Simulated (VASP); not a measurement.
# A VASP study of KCeS2 (PBEsol + U): structure first, properties next, part 2 of 8

Aim: relax KCeS2 with PBEsol + U, compute its properties on that cell and hold them against experiment. The start is a computed cell from the Materials Project.

VASP 6.6.1, plane waves and PAW; the level of theory is named at each step.

Still holding for the runs below: The cell holds one magnetic atom, so no antiferromagnetic order fits into it. Experiment finds antiferromagnetic order in this phase (below 0.38 K, arxiv:2005.06300), so this ferromagnetic run describes another state. DFT+U on an f shell has many metastable occupations, and no search among them was made.

So far: Starting point; Full relaxation (PBEsol + U).

## Step 2: Full relaxation (PBEsol + U) (continued)

Level of this step: PBEsol, DFT+U (Ce f 6 eV), spin-polarised from a ferromagnetic start (one magnetic atom a cell); plane waves and PAW (K_sv, Ce, S) (VASP).

The steps of the relaxation:

```
step  energy less that of the first step (eV)  largest force (eV/Å)  pressure (GPa)  volume (Å³)
   1                                   0.0000                0.0183           -0.81       113.82
   2                                  -0.0043                0.1281            0.26       111.46
   3                                  -0.0047                0.1028            0.01       111.99
   4                                  -0.0056                0.0770            0.00       111.82
   5                                  -0.0067                0.0003            0.01       111.32
```

```
conventional cell, symmetrised  before   after  change
                         a (Å)   4.236   4.209  -0.6 %
                         b (Å)   4.236   4.209  -0.6 %
                         c (Å)  21.975  21.772  -0.9 %
              volume (Å³/atom)   28.46   27.83  -2.2 %
```

The atoms that moved most (Å, as changes of fractional coordinates times the final cell):

```
atom     dx     dy      dz  length
  S4  0.000  0.000   0.020   0.020
  S3  0.000  0.000  -0.020   0.020
```

Final coordinates:

```xyz
4
Lattice="2.1043 1.2149 7.2573 -2.1043 1.2149 7.2573 0.0000 -2.4298 7.2573" Properties=species:S:1:pos:R:3 pbc="T T T"
K     0.0000    0.0000   10.8859
Ce    0.0000    0.0000    0.0000
S     0.0000    0.0000    5.7254
S     0.0000    0.0000   16.0465
```

This step gave:

```
electrons                                         : 33
bands                                             : 24
irreducible k-points                              : 32
symmetry operations                               : 12
free energy (TOTEN)                               : -22.88 eV
Fermi energy                                      : 2.515 eV
pressure                                          : 0.01046 GPa
moment of the cell, from the last line of the log : 1 μB
metallic                                          : no
valence top at k                                  : 0, 0, 0
conduction bottom at k                            : 0.5, 0.5, 0
least direct gap on the k-mesh, within one spin   : 2.585 eV
SCF cycles over all ionic steps                   : 63
gap on the k-mesh                                 : 2.238 eV
```

Spin moment in the PAW sphere by atom:

```
atom  spin moment in the PAW sphere (μB)
  K1                               0.000
 Ce2                               0.992
  S3                              -0.010
  S4                              -0.010
```

It ends with forces under 0.001 eV/Å and a pressure of 0.01 GPa.

## Step 3: Second relaxation

The basis stayed that of the start cell while the cell moved. A rerun from the cell reached resets it; the error of the finite cutoff stays.

Input file INCAR:

```
SYSTEM = KCeS2
PREC = Accurate
ENCUT = 400
EDIFF = 1E-06
NELM = 150
ISMEAR = 0
SIGMA = 0.05
LREAL = .FALSE.
ALGO = Normal
GGA = PS
NBANDS = 24
ISPIN = 2
MAGMOM = 0 1 0 0
LDAU = .TRUE.
LDAUTYPE = 2
LDAUL = -1 3 -1
LDAUU = 0 6 0
LDAUJ = 0 0 0
LDAUPRINT = 1
LASPH = .TRUE.
LMAXMIX = 6
AMIX = 0.2
BMIX = 1E-04
AMIX_MAG = 0.8
BMIX_MAG = 1E-04
LORBIT = 11
LWAVE = .FALSE.
LCHARG = .FALSE.
KPAR = 4
IBRION = 2
NSW = 60
ISIF = 3
EDIFFG = -0.01
```

Input file POSCAR:

```
KCeS2
1.0
    2.1042948220      1.2149151820      7.2572895979
   -2.1042948220      1.2149151820      7.2572895979
    0.0000000000     -2.4298303639      7.2572895979
K Ce S
1 1 2
Direct
    0.5000000000      0.5000000000      0.5000000000
    0.0000000000      0.0000000000      0.0000000000
    0.2629701593      0.2629701593      0.2629701593
    0.7370298407      0.7370298407      0.7370298407
```

Input file KPOINTS:

```
Automatic mesh
0
Gamma
6 6 6
0 0 0
```

The projector-augmented-wave data sets are K_sv, Ce and S (PBE family, release 64).

The run is started by

```sh
$ mpirun -np 4 vasp_std
```

Output:

```text
[banner, memory and clock lines left out]
running    4 mpi-ranks, on    1 nodes
 distrk:  each k-point on    1 cores,    4 groups
 distr:  one band on    1 cores,    1 groups

 POSCAR found type information on POSCAR K CeS
 POSCAR found :  3 types and       4 ions
 [... a notice as in an earlier step ...]

 LDA part: xc-table for (Slater+PW92), standard interpolation
 POSCAR, INCAR and KPOINTS ok, starting setup
 FFT: planning ... GRIDC
 FFT: planning ... GRID_SOFT
 FFT: planning ... GRID
 WAVECAR not read
 entering main loop
       N       E                     dE             d eps       ncg     rms          rms(c)
DAV:   1     0.293829727666E+03    0.29383E+03   -0.11604E+04  3072   0.113E+03
DAV:   2     0.191063881297E+02   -0.27472E+03   -0.25301E+03  3872   0.273E+02
DAV:   3    -0.205519145959E+02   -0.39658E+02   -0.38924E+02  4152   0.121E+02
DAV:   4    -0.229517782777E+02   -0.23999E+01   -0.23877E+01  5128   0.252E+01
DAV:   5    -0.230877484708E+02   -0.13597E+00   -0.13589E+00  4792   0.597E+00    0.114E+01
DAV:   6    -0.209043327580E+02    0.21834E+01   -0.66939E+00  4312   0.126E+01    0.674E+00
DAV:   7    -0.210423334169E+02   -0.13800E+00   -0.17100E+00  5216   0.505E+00    0.668E+00
DAV:   8    -0.217554285186E+02   -0.71310E+00   -0.39107E+00  4496   0.668E+00    0.595E+00
DAV:   9    -0.224759712897E+02   -0.72054E+00   -0.60591E-01  5176   0.471E+00    0.425E+00
DAV:  10    -0.224179609696E+02    0.58010E-01   -0.75953E-01  4848   0.679E+00    0.238E+00
DAV:  11    -0.228751458845E+02   -0.45718E+00   -0.13360E-01  5240   0.363E+00    0.114E+00
DAV:  12    -0.228823915167E+02   -0.72456E-02   -0.22779E-02  4928   0.103E+00    0.635E-01
DAV:  13    -0.228789843187E+02    0.34072E-02   -0.24501E-02  4320   0.113E+00    0.205E-01
DAV:  14    -0.228782444487E+02    0.73987E-03   -0.29563E-03  5344   0.330E-01    0.156E-01
DAV:  15    -0.228797869435E+02   -0.15425E-02   -0.10269E-03  4672   0.250E-01    0.104E-01
DAV:  16    -0.228804560932E+02   -0.66915E-03   -0.54553E-04  5232   0.177E-01    0.437E-02
DAV:  17    -0.228807023295E+02   -0.24624E-03   -0.24607E-04  4968   0.105E-01    0.305E-02
DAV:  18    -0.228807713132E+02   -0.68984E-04   -0.45907E-05  5232   0.477E-02    0.253E-02
DAV:  19    -0.228808814503E+02   -0.11014E-03   -0.15761E-04  4944   0.967E-02    0.207E-02
DAV:  20    -0.228809571710E+02   -0.75721E-04   -0.25561E-04  4952   0.117E-01    0.186E-02
DAV:  21    -0.228810202202E+02   -0.63049E-04   -0.14523E-04  5040   0.915E-02    0.113E-02
DAV:  22    -0.228810410763E+02   -0.20856E-04   -0.98198E-05  4856   0.735E-02    0.532E-03
DAV:  23    -0.228810475204E+02   -0.64440E-05   -0.11239E-05  4304   0.215E-02    0.301E-03
DAV:  24    -0.228810492962E+02   -0.17758E-05   -0.54792E-06  3992   0.187E-02    0.151E-03
DAV:  25    -0.228810496173E+02   -0.32112E-06   -0.11179E-06  3448   0.747E-03
   1 F= -.22881050E+02 E0= -.22881050E+02  d E =-.228810E+02  mag=     1.0000
 curvature:   0.00 expect dE= 0.000E+00 dE for cont linesearch  0.000E+00
 trial: gam= 0.00000 g(F)=  0.462E-08 g(S)=  0.745E-05 ort = 0.000E+00 (trialstep = 0.100E+01)
 search vector abs. value=  0.745E-05
 reached required accuracy - stopping structural energy minimisation
```

Elapsed: 4 min, on 4 MPI ranks of AMD EPYC 7R43, shared host; peak memory 2.1 GiB.

Parts of OUTCAR (step 3):

```text
  LATTYP: Found a trigonal (rhomboedric) cell.
 ALAT       =     7.6532560329
 COS(alpha) =     0.8488003856

The static configuration has the point symmetry D_3d.

 Found     32 irreducible k-points:

   ENCUT  =  400.0 eV  29.40 Ry    5.42 a.u.  12.48 12.48 12.48*2*pi/ulx,y,z

   NELECT =      33.0000    total number of electrons

atom =   2  type =  2  l = 3

 onsite density matrix

spin component  1

  0.4318  0.0000  0.0000  0.4774 -0.0000  0.0000  0.0000
  0.0000  0.0120  0.0000 -0.0000  0.0029  0.0000 -0.0000
  0.0000  0.0000  0.0048  0.0000 -0.0000  0.0029  0.0000
  0.4774 -0.0000  0.0000  0.5703 -0.0000  0.0000 -0.0000
 -0.0000  0.0029 -0.0000 -0.0000  0.0048  0.0000  0.0000
  0.0000  0.0000  0.0029  0.0000  0.0000  0.0120 -0.0000
  0.0000 -0.0000  0.0000 -0.0000  0.0000 -0.0000  0.0047

spin component  2

  0.0095  0.0000  0.0000 -0.0077 -0.0000 -0.0000  0.0000
  0.0000  0.0103  0.0000 -0.0000  0.0024  0.0000 -0.0000
  0.0000  0.0000  0.0044 -0.0000 -0.0000  0.0024  0.0000
 -0.0077 -0.0000 -0.0000  0.0065 -0.0000  0.0000 -0.0000
 -0.0000  0.0024 -0.0000 -0.0000  0.0044  0.0000  0.0000
 -0.0000  0.0000  0.0024  0.0000  0.0000  0.0103 -0.0000
  0.0000 -0.0000  0.0000 -0.0000  0.0000 -0.0000  0.0044

 occupancies and eigenvectors

  o =  0.0002  v =  0.0000  0.0000  0.0000  0.0000  0.0000  0.0000  0.0000 -0.6348  0.0000  0.0000 -0.7727 -0.0000  0.0000  0.0000      0.0000  0.0000  0.0000  0.0000  0.0000  0.0000  0.0000  0.0000  0.0000  0.0000  0.0000  0.0000  0.0000  0.0000
  o =  0.0035  v =  0.0000  0.0000  0.0000  0.0000  0.0000  0.0000  0.0000 -0.0000 -0.3352  0.0000 -0.0000  0.9421 -0.0000 -0.0000      0.0000  0.0000  0.0000  0.0000  0.0000  0.0000  0.0000  0.0000  0.0000  0.0000  0.0000  0.0000  0.0000  0.0000
  o =  0.0035  v =  0.0000  0.0000  0.0000  0.0000  0.0000  0.0000  0.0000  0.0000 -0.0000 -0.9421 -0.0000  0.0000  0.3352  0.0000      0.0000  0.0000  0.0000  0.0000  0.0000  0.0000  0.0000  0.0000  0.0000  0.0000  0.0000  0.0000  0.0000  0.0000
  o =  0.0037  v = -0.0000 -0.3363  0.0000  0.0000  0.9418 -0.0000 -0.0000  0.0000  0.0000  0.0000  0.0000  0.0000  0.0000  0.0000      0.0000  0.0000  0.0000  0.0000  0.0000  0.0000  0.0000  0.0000  0.0000  0.0000  0.0000  0.0000  0.0000  0.0000
  o =  0.0037  v =  0.0000 -0.0000 -0.9418 -0.0000  0.0000  0.3363  0.0000  0.0000  0.0000  0.0000  0.0000  0.0000  0.0000  0.0000      0.0000  0.0000  0.0000  0.0000  0.0000  0.0000  0.0000  0.0000  0.0000  0.0000  0.0000  0.0000  0.0000  0.0000
  o =  0.0044  v =  0.0000  0.0000  0.0000  0.0000  0.0000  0.0000  0.0000 -0.0000 -0.0000  0.0000  0.0000  0.0000 -0.0000  1.0000      0.0000  0.0000  0.0000  0.0000  0.0000  0.0000  0.0000  0.0000  0.0000  0.0000  0.0000  0.0000  0.0000  0.0000
  o =  0.0047  v = -0.0000 -0.0000  0.0000  0.0000  0.0000 -0.0000  1.0000  0.0000  0.0000  0.0000  0.0000  0.0000  0.0000  0.0000      0.0000  0.0000  0.0000  0.0000  0.0000  0.0000  0.0000  0.0000  0.0000  0.0000  0.0000  0.0000  0.0000  0.0000
  o =  0.0112  v =  0.0000  0.0000  0.0000  0.0000  0.0000  0.0000  0.0000 -0.0000  0.9421 -0.0001  0.0000  0.3352 -0.0002 -0.0000      0.0000  0.0000  0.0000  0.0000  0.0000  0.0000  0.0000  0.0000  0.0000  0.0000  0.0000  0.0000  0.0000  0.0000
  o =  0.0112  v =  0.0000  0.0000  0.0000  0.0000  0.0000  0.0000  0.0000  0.0000  0.0002  0.3352 -0.0000  0.0001  0.9421 -0.0000      0.0000  0.0000  0.0000  0.0000  0.0000  0.0000  0.0000  0.0000  0.0000  0.0000  0.0000  0.0000  0.0000  0.0000
  o =  0.0130  v =  0.0000 -0.9418  0.0001 -0.0000 -0.3363  0.0003  0.0000  0.0000  0.0000  0.0000  0.0000  0.0000  0.0000  0.0000      0.0000  0.0000  0.0000  0.0000  0.0000  0.0000  0.0000  0.0000  0.0000  0.0000  0.0000  0.0000  0.0000  0.0000
  o =  0.0130  v =  0.0000  0.0003  0.3363 -0.0000  0.0001  0.9418 -0.0000  0.0000  0.0000  0.0000  0.0000  0.0000  0.0000  0.0000      0.0000  0.0000  0.0000  0.0000  0.0000  0.0000  0.0000  0.0000  0.0000  0.0000  0.0000  0.0000  0.0000  0.0000
  o =  0.0158  v =  0.0000  0.0000  0.0000  0.0000  0.0000  0.0000  0.0000 -0.7727 -0.0000  0.0000  0.6348 -0.0000  0.0000  0.0000      0.0000  0.0000  0.0000  0.0000  0.0000  0.0000  0.0000  0.0000  0.0000  0.0000  0.0000  0.0000  0.0000  0.0000
  o =  0.0187  v = -0.7562 -0.0000  0.0000  0.6544 -0.0000  0.0000 -0.0000  0.0000  0.0000  0.0000  0.0000  0.0000  0.0000  0.0000      0.0000  0.0000  0.0000  0.0000  0.0000  0.0000  0.0000  0.0000  0.0000  0.0000  0.0000  0.0000  0.0000  0.0000
  o =  0.9834  v = -0.6544  0.0000 -0.0000 -0.7562  0.0000 -0.0000 -0.0000  0.0000  0.0000  0.0000  0.0000  0.0000  0.0000  0.0000      0.0000  0.0000  0.0000  0.0000  0.0000  0.0000  0.0000  0.0000  0.0000  0.0000  0.0000  0.0000  0.0000  0.0000

 E-fermi :   2.5148

 spin component 1
 k-point     1 :       0.0000    0.0000    0.0000
  band No.  band energies     occupation
    ...
     13       0.7210      1.00000
     14       1.2603      1.00000
     15       2.1038      1.00000
     16       2.2950      1.00000
     17       2.2950      1.00000
     18       5.7267      0.00000
     19       5.7267      0.00000
     20       6.2145      0.00000
     21       6.2517      0.00000
     22       7.3646      0.00000
    ...

 k-point     2 :       0.1667   -0.0000    0.0000
  band No.  band energies     occupation
    ...
     13       0.8388      1.00000
     14       1.2891      1.00000
     15       1.5299      1.00000
     16       2.0914      1.00000
     17       2.1551      1.00000
     18       5.5333      0.00000
     19       6.1386      0.00000
     20       6.3850      0.00000
     21       6.8366      0.00000
     22       7.0828      0.00000
    ...

 k-point     3 :       0.3333   -0.0000    0.0000
  band No.  band energies     occupation
    ...
     13       0.9777      1.00000
     14       1.1133      1.00000
     15       1.3522      1.00000
     16       1.8873      1.00000
     17       1.8979      1.00000
     18       5.1936      0.00000
     19       6.6569      0.00000
     20       6.8187      0.00000
     21       6.8672      0.00000
     22       7.3315      0.00000
    ...

 k-point     4 :       0.5000   -0.0000    0.0000
  band No.  band energies     occupation
    ...
     13       1.0361      1.00000
     14       1.0382      1.00000
     15       1.3529      1.00000
     16       1.6170      1.00000
     17       1.8837      1.00000
     18       5.0445      0.00000
     19       6.8177      0.00000
     20       6.9917      0.00000
     21       7.1892      0.00000
     22       7.3464      0.00000
    ...

  Total        0.0175649      0.0175649      0.0005846      0.0000000      0.0000000      0.0000000
  in kB        0.2528012      0.2528012      0.0084136      0.0000000      0.0000000      0.0000000
  external PRESSURE =       0.1713387 kB  Pullay stress =       0.0000000 kB

 POSITION                                       TOTAL-FORCE (eV/Angst)
 -----------------------------------------------------------------------------------
      0.00000      0.00000     10.88593         0.000000     -0.000000      0.000000
      0.00000      0.00000      0.00000         0.000000      0.000000      0.000000
      0.00000      0.00000      5.72535         0.000000      0.000000      0.000219
      0.00000      0.00000     16.04652         0.000000     -0.000000     -0.000219
 -----------------------------------------------------------------------------------
    total drift:                                0.000000      0.000000     -0.000000

  FREE ENERGIE OF THE ION-ELECTRON SYSTEM (eV)
  ---------------------------------------------------
  free  energy   TOTEN  =       -22.8810496173 eV

  energy  without entropy=      -22.8810496173  energy(sigma->0) =      -22.88104962

 total charge
# of ion       s       p       d       f       tot
--------------------------------------------------
    1        1.959   5.568   0.034   0.000   7.561
    2        2.013   5.735   0.663   1.086   9.497
    3        1.319   2.423   0.000   0.000   3.743
    4        1.319   2.423   0.000   0.000   3.743
--------------------------------------------------
tot          6.612  16.150   0.697   1.086  24.544

[... 6 parts as in an earlier step ...]

[... 11 further parts left out ...]
```

Little changed from the start: no atom moved by 0.005 Å and no cell edge by 0.1 %.

This step gave:

```yaml
pressure: 0.01713 GPa
scf_cycles_over_all_ionic_steps: 25
```

It ends with forces under 0.001 eV/Å and a pressure of 0.02 GPa. The volume moved by under 0.01 %: the run met its threshold at the first step.

(Continued in part 3 of 8.)

[Lines on the potential files, build, host, timing and source positions are cut from VASP's logs without a mark.]

[Logs are printed without paths, hosts, clocks, repeated set-up lines and the standing remarks that a program may print on its own settings, such as how far it seeks lower states.]

[Hosts, paths, dates, database ids (printed as entryN), source tags and the programs' standing remarks are cut or masked in the printed files.]

[A measured line is paired with the nearest computed mode of its activity, which favours agreement.]

[In band tables of VASP the shares of atoms and orbitals are scaled to a sum of 1 inside the atoms' spheres.]
